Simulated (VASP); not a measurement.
# TePd (P6_3/mmc) in VASP: a series of runs

The runs below take TePd through single point, with r2SCAN.

All numbers are computed with VASP 6.6.1; they aren't measurements. Logs are shortened: lines on timing, memory, paths and dates and some standing lists are left out, and cuts for length are marked.

## 1. The cell of the first run

Symmetry: P6_3/mmc, No. 194, hexagonal system. Conventional cell: a = 4.057 Å, b = 4.057 Å, c = 5.567 Å, α = 90.00°, β = 90.00°, γ = 120.00°. Within 3.7 Å of Te (site symmetry -6m2) lie 6 Pd at 2.72 Å and 6 Te at 3.64 Å. Within 3.6 Å of Pd (site symmetry -3m) lie 6 Te at 2.72 Å and 2 Pd at 2.78 Å.

## 2. Single point, r2SCAN (equal strain along all axes, cell held: -3.0 %)

The input, POSCAR:

```
TePd
1.0
    4.0568192192      0.0000000000      0.0000000000
   -2.0284096096      3.5133085024      0.0000000000
    0.0000000000      0.0000000000      5.5667591974
Te Pd
2 2
Direct
    0.3333333333      0.6666666667      0.2500000000
    0.6666666667      0.3333333333      0.7500000000
    0.0000000000      0.0000000000      0.0000000000
    0.0000000000      0.0000000000      0.5000000000
```

The input, INCAR.step1:

```
SYSTEM = TePd
ALGO = Normal ; EDIFF = 1E-4
ENCUT = 520 ; GGA = PE
ISMEAR = 0 ; LASPH = .True.
LCHARG = .False. ; LREAL = .False.
LWAVE = .True. ; NBANDS = 24
NELM = 60 ; PREC = Accurate
SIGMA = 0.1
```

The input, INCAR.step2:

```
SYSTEM = TePd
ALGO = Normal ; EDIFF = 1E-7
ENCUT = 520 ; ISIF = 2
ISMEAR = 0 ; ISTART = 1
LASPH = .True. ; LCHARG = .False.
LMIXTAU = .True. ; LREAL = .False.
LWAVE = .False. ; METAGGA = R2SCAN
NBANDS = 24 ; NELM = 60
PREC = Accurate ; SIGMA = 0.1
```

The input, KPOINTS:

```
k-points
0
Gamma
  12 12 10
  0 0 0
```

Potentials or basis: VASP PAW PBE potentials, release 64 (Te, Pd).

Started as:

```sh
$ cat potpaw_PBE.64/Te/POTCAR potpaw_PBE.64/Pd/POTCAR > POTCAR
$ cp INCAR.step1 INCAR
$ mpirun -np 1 vasp_std > vasp.out
$ cp INCAR.step2 INCAR
$ mpirun -np 1 vasp_std > vasp.out
```

OUTCAR:

```text
SYSTEM = TePd
   EDIFF = 1E-7
   ENCUT = 520
   ISIF = 2
   ISMEAR = 0
   ISTART = 1
   LASPH = .True.
   LREAL = .False.
   METAGGA = R2SCAN
   NELM = 60
   PREC = Accurate

 ion  position               nearest neighbor table
   1  0.333  0.667  0.250-   3 2.72   4 2.72   3 2.72   4 2.72   3 2.72   4 2.72   2 3.64   2 3.64
                             2 3.64   2 3.64   2 3.64   2 3.64
   2  0.667  0.333  0.750-   3 2.72   4 2.72   3 2.72   4 2.72   3 2.72   4 2.72   1 3.64   1 3.64
                             1 3.64   1 3.64   1 3.64   1 3.64
   3  0.000  0.000  0.000-   1 2.72   2 2.72   2 2.72   1 2.72   2 2.72   1 2.72   4 2.78   4 2.78

   4  0.000  0.000  0.500-   1 2.72   2 2.72   2 2.72   1 2.72   2 2.72   1 2.72   3 2.78   3 2.78

  LATTYP: Found a hexagonal cell.
 ALAT       =     4.0568192192
 C/A-ratio  =     1.3721979947

  Lattice vectors:

 A1 = (   4.0568192192,   0.0000000000,   0.0000000000)
 A2 = (  -2.0284096096,   3.5133085024,   0.0000000000)
 A3 = (   0.0000000000,   0.0000000000,   5.5667591974)

Analysis of symmetry for initial positions (statically):
=====================================================================
 Subroutine PRICEL returns:
 Original cell was already a primitive cell.

 Routine SETGRP: Setting up the symmetry group for a
 hexagonal supercell.

 Subroutine GETGRP returns: Found 24 space group operations
 (whereof 12 operations were pure point group operations)
 out of a pool of 24 trial point group operations.

The static configuration has the point symmetry D_3d.
 The point group associated with its full space group is D_6h.

Analysis of symmetry for dynamics (positions and initial velocities):
=====================================================================
 Subroutine PRICEL returns:
 Original cell was already a primitive cell.

 Routine SETGRP: Setting up the symmetry group for a
 hexagonal supercell.

 Subroutine GETGRP returns: Found 24 space group operations
 (whereof 12 operations were pure point group operations)
 out of a pool of 24 trial point group operations.

The dynamic configuration has the point symmetry D_3d.
 The point group associated with its full space group is D_6h.

 Subroutine INISYM returns: Found 24 space group operations
 (whereof 12 operations are pure point group operations),
 and found     1 'primitive' translations

----------------------------------------------------------------------------------------

                                     Primitive cell

  volume of cell :      79.3422

  direct lattice vectors                    reciprocal lattice vectors
     4.056819219  0.000000000  0.000000000     0.246498536  0.142315996  0.000000000
    -2.028409610  3.513308502  0.000000000     0.000000000  0.284631993  0.000000000
     0.000000000  0.000000000  5.566759197     0.000000000  0.000000000  0.179637733

  length of vectors
     4.056819219  4.056819219  5.566759197     0.284631993  0.284631993  0.179637733

  position of ions in fractional coordinates (direct lattice)
     0.333333333  0.666666667  0.250000000
     0.666666667  0.333333333  0.750000000
     0.000000000  0.000000000  0.000000000
     0.000000000  0.000000000  0.500000000

  ion indices of the primitive-cell ions
   primitive index   ion index
                 1           1
                 2           2
                 3           3
                 4           4

----------------------------------------------------------------------------------------

 KPOINTS: k-points

Automatic generation of k-mesh.
 Grid dimensions read from file:
 generate k-points for:   12   12   10

 Generating k-lattice:

  Cartesian coordinates                     Fractional coordinates (reciprocal lattice)
     0.020541545  0.011859666  0.000000000     0.083333333 -0.000000000  0.000000000
     0.000000000  0.023719333  0.000000000     0.000000000  0.083333333  0.000000000
     0.000000000  0.000000000  0.017963773     0.000000000  0.000000000  0.100000000

  Length of vectors
     0.023719333  0.023719333  0.017963773

  Shift w.r.t. Gamma in fractional coordinates (k-lattice)
     0.000000000  0.000000000  0.000000000

 Subroutine IBZKPT returns following result:
 ===========================================

 Found    114 irreducible k-points:

 Following reciprocal coordinates:
            Coordinates               Weight
  0.000000  0.000000  0.000000      1.000000
  0.083333  0.000000  0.000000      6.000000
  0.166667  0.000000  0.000000      6.000000
  0.250000  0.000000  0.000000      6.000000
  0.333333  0.000000  0.000000      6.000000
  0.416667  0.000000  0.000000      6.000000
[... 16 lines left out ...]
  0.250000  0.000000  0.100000     12.000000
  0.333333  0.000000  0.100000     12.000000
 [... further k-points ...]
   k-points           NKPTS =    114   k-points in BZ     NKDIM =    114   number of bands    NBANDS=     24
   number of dos      NEDOS =    301   number of ions     NIONS =      4
   total plane-waves  NPLWV =  37800
   dimension x,y,z NGX =    30 NGY =   30 NGZ =   42
   dimension x,y,z NGXF=    60 NGYF=   60 NGZF=   84
   ions per type =               2   2
   NGX,Y,Z   is equivalent  to a cutoff of  12.29, 12.29, 12.54 a.u.
   NGXF,Y,Z  is equivalent  to a cutoff of  24.59, 24.59, 25.09 a.u.
 SYSTEM =  TePd
   PREC   = accura    normal or accurate (medium, high low for compatibility)
   ISTART =      1    job   : 0-new  1-cont  2-samecut
   ICHARG =      0    charge: 1-file 2-atom 10-const
   ISPIN  =      1    spin polarized calculation?
   LNONCOLLINEAR =      F non collinear calculations
   LSORBIT =      F    spin-orbit coupling
   LASPH  =      T    aspherical Exc in radial PAW
   ENCUT  =  520.0 eV  38.22 Ry    6.18 a.u.   7.54  7.54 10.35*2*pi/ulx,y,z
   NELM   =     60;   NELMIN=  2; NELMDL=  0     # of ELM steps
   EDIFF  = 0.1E-06   stopping-criterion for ELM
   LREAL  =      F    real-space projection
   EDIFFG = 0.1E-05   stopping-criterion for IOM
   NSW    =      0    number of steps for IOM
   IBRION =     -1    ionic relax: 0-MD 1-quasi-New 2-CG
   NFREE  =      0    steps in history (QN), initial steepest desc. (CG)
   ISIF   =      2    stress and relaxation
   ISYM   =      2    0-nonsym 1-usesym 2-fastsym
   POTIM  = 0.5000    time-step for ionic-motion
   TEBEG  =    0.0;   TEEND  =   0.0 temperature during run
   PSTRESS=    0.0 pullay stress
   NELECT =      32.0000    total number of electrons
   NUPDOWN=      -1.0000    fix difference up-down
   EMIN   =  10.00;   EMAX   =-10.00  energy-range for DOS
   EFERMI =   0.00;   METHOD = LEGACY
   ISMEAR =     0;   SIGMA  =   0.10  broadening in eV -4-tet -1-fermi 0-gaus
   EFERMI_NEDOS =   21; number of points for ismear=-14 and -15
   IALGO  =     38    algorithm
   IMIX   =      4    mixing-type and parameters
     AMIX     =   0.40;   BMIX     =  1.00
     AMIX_MAG =   1.60;   BMIX_MAG =  1.00
  volume/ion in A,a.u.               =      19.84       133.86
  Fermi-wavevector in a.u.,A,eV,Ry     =   1.209549  2.285716 19.905434  1.463008
  Thomas-Fermi vector in A             =   2.345123
   LORBIT       =      0    0 simple, 1 ext, 2 COOP (PROOUT), +10 PAW based schemes
   METAGGA = R2SCAN    functional components
   LHFCALC =     F    Hartree Fock is set to
   AEXX    =    0.0000 exact exchange contribution
   IVDW    =     0    specifies the selected vdW correction
   LEPSILON=     F    determine dielectric tensor
   LRPA    =     F    only Hartree local field effects (RPA)
 non-spin polarized calculation
 Gauss-broadening in eV      SIGMA  =   0.10
  energy-cutoff  :      520.00
  volume of cell :       79.34
 maximum number of plane-waves:      2158
   NGX = 15   NGY = 15   NGZ = 21

 number of electron      32.0000001 magnetization

 Free energy of the ion-electron system (eV)
  ---------------------------------------------------
  ext. energy  EPLUGINS =         0.00000000
  ---------------------------------------------------
  free energy    TOTEN  =       -97.90401163 eV

  energy without entropy =      -97.89343714  energy(sigma->0) =      -97.89872439

 E-fermi :  10.2723     XC(G=0): -12.1642

 val. band max:       10.2706459997   @ k =   0.0833   0.0833   0.2000
 cond. band min:      10.2724334029   @ k =   0.1667   0.0000   0.4000
 fundamental gap:      0.0017874032
 Fermi energy:        10.2723023731

 k-point     1 :       0.0000    0.0000    0.0000
  band No.  band energies     occupation
      1      -4.3763      2.00000
      2      -1.5323      2.00000
      3       2.8055      2.00000
      4       3.9756      2.00000
      5       3.9756      2.00000
      6       5.0667      2.00000
[... 16 lines left out ...]
     23      18.8838      0.00000
     24      18.8838      0.00000

 k-point     2 :       0.0833    0.0000    0.0000
  band No.  band energies     occupation
      1      -4.3025      2.00000
      2      -1.5656      2.00000
      3       2.9028      2.00000
      4       4.0029      2.00000
      5       4.0524      2.00000
      6       5.0477      2.00000
[... 16 lines left out ...]
     23      17.9769      0.00000
     24      18.3141      0.00000

 k-point     3 :       0.1667    0.0000    0.0000
  band No.  band energies     occupation
      1      -4.0867      2.00000
      2      -1.6583      2.00000
      3       3.1880      2.00000
      4       4.0745      2.00000
      5       4.2633      2.00000
      6       4.9351      2.00000
[... 16 lines left out ...]
     23      16.9128      0.00000
     24      17.4152      0.00000

 k-point     4 :       0.2500    0.0000    0.0000
  band No.  band energies     occupation
      1      -3.7485      2.00000
      2      -1.7942      2.00000
      3       3.6352      2.00000
      4       4.1578      2.00000
      5       4.3271      2.00000
      6       4.7021      2.00000
[... 16 lines left out ...]
     23      16.9848      0.00000
     24      18.0644      0.00000

 k-point     5 :       0.3333    0.0000    0.0000
  band No.  band energies     occupation
      1      -3.3263      2.00000
      2      -1.9638      2.00000
      3       3.6196      2.00000
      4       4.1700      2.00000
      5       4.2108      2.00000
      6       4.9963      2.00000
[... 16 lines left out ...]
     23      18.0782      0.00000
     24      19.3195      0.00000

 k-point     6 :       0.4167    0.0000    0.0000
  band No.  band energies     occupation
      1      -2.8841      2.00000
      2      -2.1769      2.00000
      3       2.9994      2.00000
      4       4.2232      2.00000
      5       4.5798      2.00000
      6       5.1416      2.00000
[... 16 lines left out ...]
     23      19.3857      0.00000
     24      20.4519      0.00000
[... 379 lines left out ...]
 k-point    21 :       0.0833    0.0000    0.1000
  band No.  band energies     occupation
      1      -4.2589      2.00000
      2      -1.6894      2.00000
      3       3.0513      2.00000
      4       4.0419      2.00000
      5       4.1140      2.00000
      6       5.0969      2.00000
[... 16 lines left out ...]
     23      17.6087      0.00000
     24      18.1948      0.00000

 k-point    22 :       0.1667    0.0000    0.1000
  band No.  band energies     occupation
      1      -4.0454      2.00000
      2      -1.7550      2.00000
      3       3.2429      2.00000
      4       4.1116      2.00000
      5       4.3806      2.00000
      6       4.9804      2.00000
[... 16 lines left out ...]
     23      17.0618      0.00000
     24      17.5056      0.00000

 k-point    23 :       0.2500    0.0000    0.1000
  band No.  band energies     occupation
      1      -3.7114      2.00000
      2      -1.8586      2.00000
      3       3.5605      2.00000
      4       4.1922      2.00000
      5       4.4001      2.00000
      6       4.8265      2.00000
[... 16 lines left out ...]
     23      17.2864      0.00000
     24      18.1217      0.00000

 k-point    24 :       0.3333    0.0000    0.1000
  band No.  band energies     occupation
      1      -3.2959      2.00000
      2      -1.9989      2.00000
      3       3.5780      2.00000
      4       4.0599      2.00000
      5       4.2429      2.00000
      6       5.1455      2.00000
[... 16 lines left out ...]
     23      18.0890      0.00000
     24      19.3675      0.00000

 [... further k-points ...]
[... 5 lines left out ...]
  --------------------------------------------------------------------------------------
  -------------------------------------------------------------------------------------
  Total        6.1981424      6.1981424      5.9801509      0.0000000      0.0000000      0.0000000
  in kB      125.1606347    125.1606347    120.7586774      0.0000000      0.0000000      0.0000000
  external PRESSURE =     123.6933156 kB  Pullay stress =       0.0000000 kB

 VOLUME and BASIS-vectors are now :
 -----------------------------------------------------------------------------
  energy-cutoff  :      520.00
  volume of cell :       79.34
      direct lattice vectors                 reciprocal lattice vectors
     4.056819219  0.000000000  0.000000000     0.246498536  0.142315996  0.000000000
    -2.028409610  3.513308502  0.000000000     0.000000000  0.284631993  0.000000000
     0.000000000  0.000000000  5.566759197     0.000000000  0.000000000  0.179637733

 POSITION                                       TOTAL-FORCE (eV/Angst)
 -----------------------------------------------------------------------------------
     -0.00000      2.34221      1.39169         0.000000     -0.000000      0.000000
      2.02841      1.17110      4.17507        -0.000000      0.000000      0.000000
      0.00000      0.00000      0.00000        -0.000000      0.000000      0.000000
      0.00000      0.00000      2.78338        -0.000000      0.000000      0.000000
 -----------------------------------------------------------------------------------
    total drift:                               -0.000000      0.000000      0.000000

  FREE ENERGIE OF THE ION-ELECTRON SYSTEM (eV)
  ---------------------------------------------------
  free  energy   TOTEN  =       -97.9040116296 eV

  energy  without entropy=      -97.8934371431  energy(sigma->0) =      -97.89872439
```

Wall time 22 min (1 thread of Oxide Virtual Turin-like, shared host); peak memory 0.3 GiB.

What came out:

```yaml
Free_energy: -97.9040 eV
Pressure: 12.4 GPa
Band_gap_on_the_k_mesh: zero (bands 16 and 17 overlap by 1.45 eV)
```

Levels at points of the mesh, in eV from the Fermi level:
```
           k point  band 12  band 13  band 14  band 15  band 16  band 17  band 18  band 19  band 20  band 21
(0.00, 0.00, 0.00)    -2.62    -1.35    -1.35    -0.47     0.42     1.96     1.96     2.54     4.46     5.42
(0.50, 0.00, 0.00)    -3.32    -2.81    -2.61    -2.61    -1.59     0.86     2.48     4.16     4.34     5.10
(0.00, 0.00, 0.50)    -3.69    -2.02    -2.02     0.89     0.89     0.89     0.89     4.93     4.93     6.18
(0.50, 0.00, 0.50)    -3.35    -3.13    -3.13    -0.61    -0.61     0.59     0.59     3.66     3.66     6.80
```

Caveat: the cell differs from its parent crystal (equal strain along all axes, cell held: -3.0 %); the cell stands under pressure; the PAW data sets were made with another functional, which shifts forces and pressure a little; spin-orbit coupling is left out, which moves the levels of the heavy elements.

(Part 1 of 3 ends here.)
